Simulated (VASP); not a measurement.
# Si (P6/mmm) in VASP: notebook

The runs below take Si through single point, with PBEsol.

Everything below comes from runs of VASP 6.6.1. Logs are shortened: lines on timing, memory, paths and dates and some standing lists are left out, and cuts for length are marked.

## Step 1: The cell of the first run

It takes space group P6/mmm (No. 191, hexagonal). The conventional cell has a = 2.581 Å, b = 2.581 Å, c = 2.503 Å, α = 90.00°, β = 90.00°, γ = 120.00°. Si (site symmetry 6/mmm) is surrounded by 8 Si at 2.50 to 2.58 Å.

This isn't the form of Si at room conditions, which is diamond.

## Step 2: Single point, PBEsol (strain -0.015 along x and y, +0.015 along z, atoms carried along)

INCAR

```
SYSTEM = Si
  ALGO = Normal
  EDIFF = 1E-6
  ENCUT = 520
  GGA = PS
  ISIF = 2
  ISMEAR = 0
  LASPH = .True.
  LCHARG = .False.
  LREAL = .False.
  LWAVE = .False.
  NBANDS = 8
  NELM = 80
  PREC = Accurate
  SIGMA = 0.15
```

KPOINTS

```
k-points
0
Gamma
  21 21 20
  0 0 0
```

POSCAR

```
Si
1.0
    2.5812346727      0.0000000000      0.0000000000
   -1.2906173364      2.2354147996      0.0000000000
    0.0000000000      0.0000000000      2.5033497058
Si
1
Direct
    0.0000000000      0.0000000000      0.0000000000
```

Potentials or basis: VASP PAW PBE potentials, release 64 (Si).

Launch:

```bash
> cat potpaw_PBE.64/Si/POTCAR > POTCAR
> mpirun -np 1 vasp_std > vasp.out
```

OUTCAR:

```text
SYSTEM = Si
   EDIFF = 1E-6
   ENCUT = 520
   GGA = PS
   ISIF = 2
   ISMEAR = 0
   LASPH = .True.
   LREAL = .False.
   NELM = 80
   PREC = Accurate

 ion  position               nearest neighbor table
   1  0.000  0.000  0.000-

  LATTYP: Found a hexagonal cell.
 ALAT       =     2.5812346727
 C/A-ratio  =     0.9698264680

  Lattice vectors:

 A1 = (   2.5812346727,   0.0000000000,   0.0000000000)
 A2 = (  -1.2906173364,   2.2354147996,   0.0000000000)
 A3 = (   0.0000000000,   0.0000000000,   2.5033497058)

Analysis of symmetry for initial positions (statically):
=====================================================================
 Subroutine PRICEL returns:
 Original cell was already a primitive cell.

 Routine SETGRP: Setting up the symmetry group for a
 hexagonal supercell.

 Subroutine GETGRP returns: Found 24 space group operations
 (whereof 24 operations were pure point group operations)
 out of a pool of 24 trial point group operations.

The static configuration has the point symmetry D_6h.

Analysis of symmetry for dynamics (positions and initial velocities):
=====================================================================
 Subroutine PRICEL returns:
 Original cell was already a primitive cell.

 Routine SETGRP: Setting up the symmetry group for a
 hexagonal supercell.

 Subroutine GETGRP returns: Found 24 space group operations
 (whereof 24 operations were pure point group operations)
 out of a pool of 24 trial point group operations.

The dynamic configuration has the point symmetry D_6h.

 Subroutine INISYM returns: Found 24 space group operations
 (whereof 24 operations are pure point group operations),
 and found     1 'primitive' translations

----------------------------------------------------------------------------------------

                                     Primitive cell

  volume of cell :      14.4447

  direct lattice vectors                    reciprocal lattice vectors
     2.581234673  0.000000000  0.000000000     0.387411501  0.223672135  0.000000000
    -1.290617336  2.235414800  0.000000000     0.000000000  0.447344269  0.000000000
     0.000000000  0.000000000  2.503349706     0.000000000  0.000000000  0.399464764

  length of vectors
     2.581234673  2.581234673  2.503349706     0.447344269  0.447344269  0.399464764

  position of ions in fractional coordinates (direct lattice)
     0.000000000  0.000000000  0.000000000

  ion indices of the primitive-cell ions
   primitive index   ion index
                 1           1

----------------------------------------------------------------------------------------

 KPOINTS: k-points

Automatic generation of k-mesh.
 Grid dimensions read from file:
 generate k-points for:   21   21   20

 Generating k-lattice:

  Cartesian coordinates                     Fractional coordinates (reciprocal lattice)
     0.018448167  0.010651054  0.000000000     0.047619048  0.000000000  0.000000000
     0.000000000  0.021302108  0.000000000     0.000000000  0.047619048  0.000000000
     0.000000000  0.000000000  0.019973238     0.000000000  0.000000000  0.050000000

  Length of vectors
     0.021302108  0.021302108  0.019973238

  Shift w.r.t. Gamma in fractional coordinates (k-lattice)
     0.000000000  0.000000000  0.000000000

 Subroutine IBZKPT returns following result:
 ===========================================

 Found    528 irreducible k-points:

 Following reciprocal coordinates:
            Coordinates               Weight
  0.000000  0.000000  0.000000      1.000000
  0.047619  0.000000  0.000000      6.000000
  0.095238  0.000000  0.000000      6.000000
  0.142857  0.000000  0.000000      6.000000
  0.190476  0.000000  0.000000      6.000000
  0.238095  0.000000  0.000000      6.000000
[... 16 lines left out ...]
  0.142857  0.095238  0.000000     12.000000
  0.190476  0.095238  0.000000     12.000000
 [... further k-points ...]
   k-points           NKPTS =    528   k-points in BZ     NKDIM =    528   number of bands    NBANDS=      8
   number of dos      NEDOS =    301   number of ions     NIONS =      1
   total plane-waves  NPLWV =   8000
   dimension x,y,z NGX =    20 NGY =   20 NGZ =   20
   dimension x,y,z NGXF=    40 NGYF=   40 NGZF=   40
   ions per type =               1
   NGX,Y,Z   is equivalent  to a cutoff of  12.88, 12.88, 13.28 a.u.
   NGXF,Y,Z  is equivalent  to a cutoff of  25.76, 25.76, 26.56 a.u.
 SYSTEM =  Si
   PREC   = accura    normal or accurate (medium, high low for compatibility)
   ISTART =      0    job   : 0-new  1-cont  2-samecut
   ICHARG =      2    charge: 1-file 2-atom 10-const
   ISPIN  =      1    spin polarized calculation?
   LNONCOLLINEAR =      F non collinear calculations
   LSORBIT =      F    spin-orbit coupling
   LASPH  =      T    aspherical Exc in radial PAW
   ENCUT  =  520.0 eV  38.22 Ry    6.18 a.u.   4.80  4.80  4.65*2*pi/ulx,y,z
   NELM   =     80;   NELMIN=  2; NELMDL= -5     # of ELM steps
   EDIFF  = 0.1E-05   stopping-criterion for ELM
   LREAL  =      F    real-space projection
   EDIFFG = 0.1E-04   stopping-criterion for IOM
   NSW    =      0    number of steps for IOM
   IBRION =     -1    ionic relax: 0-MD 1-quasi-New 2-CG
   NFREE  =      0    steps in history (QN), initial steepest desc. (CG)
   ISIF   =      2    stress and relaxation
   ISYM   =      2    0-nonsym 1-usesym 2-fastsym
   POTIM  = 0.5000    time-step for ionic-motion
   TEBEG  =    0.0;   TEEND  =   0.0 temperature during run
   PSTRESS=    0.0 pullay stress
   NELECT =       4.0000    total number of electrons
   NUPDOWN=      -1.0000    fix difference up-down
   EMIN   =  10.00;   EMAX   =-10.00  energy-range for DOS
   EFERMI =   0.00;   METHOD = LEGACY
   ISMEAR =     0;   SIGMA  =   0.15  broadening in eV -4-tet -1-fermi 0-gaus
   EFERMI_NEDOS =   21; number of points for ismear=-14 and -15
   IALGO  =     38    algorithm
   IMIX   =      4    mixing-type and parameters
     AMIX     =   0.40;   BMIX     =  1.00
     AMIX_MAG =   1.60;   BMIX_MAG =  1.00
  volume/ion in A,a.u.               =      14.44        97.48
  Fermi-wavevector in a.u.,A,eV,Ry     =   1.067069  2.016468 15.492083  1.138636
  Thomas-Fermi vector in A             =   2.202673
   LORBIT       =      0    0 simple, 1 ext, 2 COOP (PROOUT), +10 PAW based schemes
   GGA     = PS    functional components
   LHFCALC =     F    Hartree Fock is set to
   AEXX    =    0.0000 exact exchange contribution
   IVDW    =     0    specifies the selected vdW correction
   LEPSILON=     F    determine dielectric tensor
   LRPA    =     F    only Hartree local field effects (RPA)
 non-spin polarized calculation
 Gauss-broadening in eV      SIGMA  =   0.15
  energy-cutoff  :      520.00
  volume of cell :       14.44
 maximum number of plane-waves:       405
 NGX is ok and might be reduce to    20
   NGX =  9   NGY =  9   NGZ =  9

 number of electron       4.0000001 magnetization

 Free energy of the ion-electron system (eV)
  ---------------------------------------------------
  ext. energy  EPLUGINS =         0.00000000
  ---------------------------------------------------
  free energy    TOTEN  =        -5.53927407 eV

  energy without entropy =       -5.53477757  energy(sigma->0) =       -5.53702582

 E-fermi :   9.8499     XC(G=0): -11.1927

 val. band max:        9.8485382831   @ k =   0.2381   0.0952   0.2500
 cond. band min:       9.8516680480   @ k =   0.3810   0.2381   0.3500
 fundamental gap:      0.0031297649
 Fermi energy:         9.8499249117

 k-point     1 :       0.0000    0.0000    0.0000
  band No.  band energies     occupation
      1      -4.4545      2.00000
      2      17.0177      0.00000
      3      17.0400      0.00000
      4      20.9585      0.00000
      5      20.9585      0.00000
      6      22.4903      0.00000
      7      22.4903      0.00000
      8      27.9369      0.00000

 k-point     2 :       0.0476    0.0000    0.0000
  band No.  band energies     occupation
      1      -4.3887      2.00000
      2      16.9117      0.00000
      3      17.0733      0.00000
      4      20.2196      0.00000
      5      20.3642      0.00000
      6      22.6065      0.00000
      7      23.1976      0.00000
      8      28.6703      0.00000

 k-point     3 :       0.0952    0.0000    0.0000
  band No.  band energies     occupation
      1      -4.1915      2.00000
      2      16.3549      0.00000
      3      17.2400      0.00000
      4      19.0386      0.00000
      5      19.4474      0.00000
      6      22.5884      0.00000
      7      24.4528      0.00000
      8      30.1422      0.00000

 k-point     4 :       0.1429    0.0000    0.0000
  band No.  band energies     occupation
      1      -3.8632      2.00000
      2      15.0850      0.00000
      3      17.5176      0.00000
      4      18.3106      0.00000
      5      18.5787      0.00000
      6      22.5011      0.00000
      7      25.8830      0.00000
      8      31.1209      0.00000

 k-point     5 :       0.1905    0.0000    0.0000
  band No.  band energies     occupation
      1      -3.4047      2.00000
      2      13.3679      0.00000
      3      17.8050      0.00000
      4      17.9051      0.00000
      5      17.9352      0.00000
      6      22.5257      0.00000
      7      27.4367      0.00000
      8      32.0045      0.00000

 k-point     6 :       0.2381    0.0000    0.0000
  band No.  band energies     occupation
      1      -2.8170      2.00000
      2      11.5413      0.00000
      3      17.1373      0.00000
      4      17.6417      0.00000
      5      18.4012      0.00000
      6      22.7524      0.00000
      7      29.0945      0.00000
      8      30.9281      0.00000

 k-point     7 :       0.2857    0.0000    0.0000
  band No.  band energies     occupation
      1      -2.1015      2.00000
      2       9.7345      1.72366
      3      16.5791      0.00000
      4      17.3577      0.00000
      5      19.0034      0.00000
      6      23.2000      0.00000
      7      29.4355      0.00000
      8      30.8375      0.00000

 k-point     8 :       0.3333    0.0000    0.0000
  band No.  band energies     occupation
      1      -1.2600      2.00000
      2       7.9958      2.00000
      3      16.1319      0.00000
      4      17.0917      0.00000
      5      19.7063      0.00000
      6      23.8506      0.00000
      7      27.9870      0.00000
      8      31.9183      0.00000

 k-point     9 :       0.3810    0.0000    0.0000
  band No.  band energies     occupation
      1      -0.2951      2.00000
      2       6.3479      2.00000
      3      15.7963      0.00000
      4      16.8680      0.00000
      5      20.4975      0.00000
      6      24.6741      0.00000
      7      26.6193      0.00000
      8      30.7604      0.00000

 k-point    10 :       0.4286    0.0000    0.0000
  band No.  band energies     occupation
      1       0.7884      2.00000
      2       4.8052      2.00000
      3      15.5724      0.00000
      4      16.7077      0.00000
      5      21.3399      0.00000
      6      25.3852      0.00000
      7      25.6325      0.00000
      8      29.4854      0.00000
[... 78 lines left out ...]
 k-point    18 :       0.3333    0.0476    0.0000
  band No.  band energies     occupation
      1      -0.7444      2.00000
      2       7.2052      2.00000
      3      14.6736      0.00000
      4      18.2453      0.00000
      5      20.1320      0.00000
      6      24.3347      0.00000
      7      27.3217      0.00000
      8      31.2768      0.00000

 k-point    19 :       0.3810    0.0476    0.0000
  band No.  band energies     occupation
      1       0.2805      2.00000
      2       5.6089      2.00000
      3      14.3978      0.00000
      4      18.0691      0.00000
      5      20.9555      0.00000
      6      25.2133      0.00000
      7      26.0178      0.00000
      8      30.1453      0.00000

 k-point    20 :       0.4286    0.0476    0.0000
  band No.  band energies     occupation
      1       1.4179      2.00000
      2       4.1263      2.00000
      3      14.2314      0.00000
      4      17.9554      0.00000
      5      21.7787      0.00000
      6      24.9015      0.00000
      7      26.2013      0.00000
      8      28.9110      0.00000

 k-point    21 :       0.4762    0.0476    0.0000
  band No.  band energies     occupation
      1       2.4457      2.00000
      2       2.9833      2.00000
      3      14.1758      0.00000
      4      17.9163      0.00000
      5      22.2393      0.00000
      6      24.3424      0.00000
      7      26.9220      0.00000
      8      28.1000      0.00000

 k-point    22 :       0.0952    0.0952    0.0000
  band No.  band energies     occupation
      1      -3.6666      2.00000
      2      14.8361      0.00000
      3      16.2475      0.00000
      4      17.6838      0.00000
      5      19.4943      0.00000
      6      23.3986      0.00000
      7      25.3998      0.00000
      8      32.1811      0.00000

 k-point    23 :       0.1429    0.0952    0.0000
  band No.  band energies     occupation
      1      -3.2086      2.00000
      2      13.4361      0.00000
      3      15.0494      0.00000
      4      18.0708      0.00000
      5      19.6779      0.00000
      6      23.5549      0.00000
      7      26.3792      0.00000
      8      32.2082      0.00000

 k-point    24 :       0.1905    0.0952    0.0000
  band No.  band energies     occupation
      1      -2.6215      2.00000
      2      11.6926      0.00000
      3      14.2693      0.00000
      4      18.5660      0.00000
      5      19.8344      0.00000
      6      23.6057      0.00000
      7      27.7495      0.00000
      8      30.8753      0.00000

 [... further k-points ...]
[... 5 lines left out ...]
  --------------------------------------------------------------------------------------
  -------------------------------------------------------------------------------------
  Total        0.5083584      0.5083584     -0.3230701     -0.0000000      0.0000000      0.0000000
  in kB       56.3862861     56.3862861    -35.8344054     -0.0000000      0.0000000      0.0000000
  external PRESSURE =      25.6460556 kB  Pullay stress =       0.0000000 kB

 VOLUME and BASIS-vectors are now :
 -----------------------------------------------------------------------------
  energy-cutoff  :      520.00
  volume of cell :       14.44
      direct lattice vectors                 reciprocal lattice vectors
     2.581234673  0.000000000  0.000000000     0.387411501  0.223672135  0.000000000
    -1.290617336  2.235414800  0.000000000     0.000000000  0.447344269  0.000000000
     0.000000000  0.000000000  2.503349706     0.000000000  0.000000000  0.399464764

 POSITION                                       TOTAL-FORCE (eV/Angst)
 -----------------------------------------------------------------------------------
      0.00000      0.00000      0.00000         0.000000      0.000000      0.000000
 -----------------------------------------------------------------------------------
    total drift:                               -0.000000      0.000000     -0.000000

  FREE ENERGIE OF THE ION-ELECTRON SYSTEM (eV)
  ---------------------------------------------------
  free  energy   TOTEN  =        -5.5392740736 eV

  energy  without entropy=       -5.5347775720  energy(sigma->0) =       -5.53702582
```

Run time: 25 s. Hardware: 1 thread of AMD EPYC 7R13 (Zen 3), shared host; peak memory 0.13 GiB.

Results:

| Item | Value |
| --- | --- |
| Free energy | -5.5393 eV |
| Pressure | 2.6 GPa |
| Band gap on the k mesh | none (metal or under the smearing width) |

Levels at points of the mesh, in eV from the Fermi level:
```csv
k point,band 1,band 2,band 3,band 4,band 5,band 6
"(0.00, 0.00, 0.00)",-14.30,7.17,7.19,11.11,11.11,12.64
"(0.00, 0.00, 0.50)",-9.69,-7.40,14.49,14.49,15.16,15.16
```

Caveat: the PAW data sets were made with another functional, which shifts forces and pressure a little.

## Step 3: Single point, PBEsol (strain -0.015 along x and y, +0.030 along z, atoms carried along)

INCAR

```
PREC = Accurate
ENCUT = 520
EDIFF = 1E-6
ISMEAR = 0
SIGMA = 0.15
LREAL = F
LASPH = T
NELM = 60
ALGO = Normal
ISIF = 2
LWAVE = F
LCHARG = T
GGA = PS
LELF = T
LVHAR = T
NBANDS = 8
```

KPOINTS

```
regular mesh
0
Gamma
  21 21 20
```

POSCAR: that of step 2 with these lines changed.

```diff
@@ -4,3 +4,3 @@
    -1.2906173364      2.2354147996      0.0000000000
-    0.0000000000      0.0000000000      2.5033497058
+    0.0000000000      0.0000000000      2.5403450217
 Si
```

Potentials or basis: VASP PAW PBE potentials, release 64 (Si).

Launch:

```bash
> cat potpaw_PBE.64/Si/POTCAR > POTCAR
> mpirun -np 1 vasp_std > vasp.out
```

Run time: 26 s. Hardware: 1 thread of AMD EPYC 7R13 (Zen 3), shared host; peak memory 0.12 GiB.

The run converged. Its results:

```
Free energy            : -5.5321 eV
Pressure               : 0.9 GPa
Band gap on the k mesh : none (metal or under the smearing width)
```

Stress tensor (GPa, compression positive):
```
 4.82  0.00  0.00
 0.00  4.82  0.00
 0.00  0.00 -7.01
```

Levels at points of the mesh, in eV from the Fermi level:
```
           k point  band 1  band 2  band 3  band 4  band 5
(0.00, 0.00, 0.00)  -14.18    6.65    7.01   11.23   11.23
(0.00, 0.00, 0.50)   -9.81   -7.30   14.39   14.39   15.09
```

Caveat: the PAW data sets were made with another functional, which shifts forces and pressure a little.
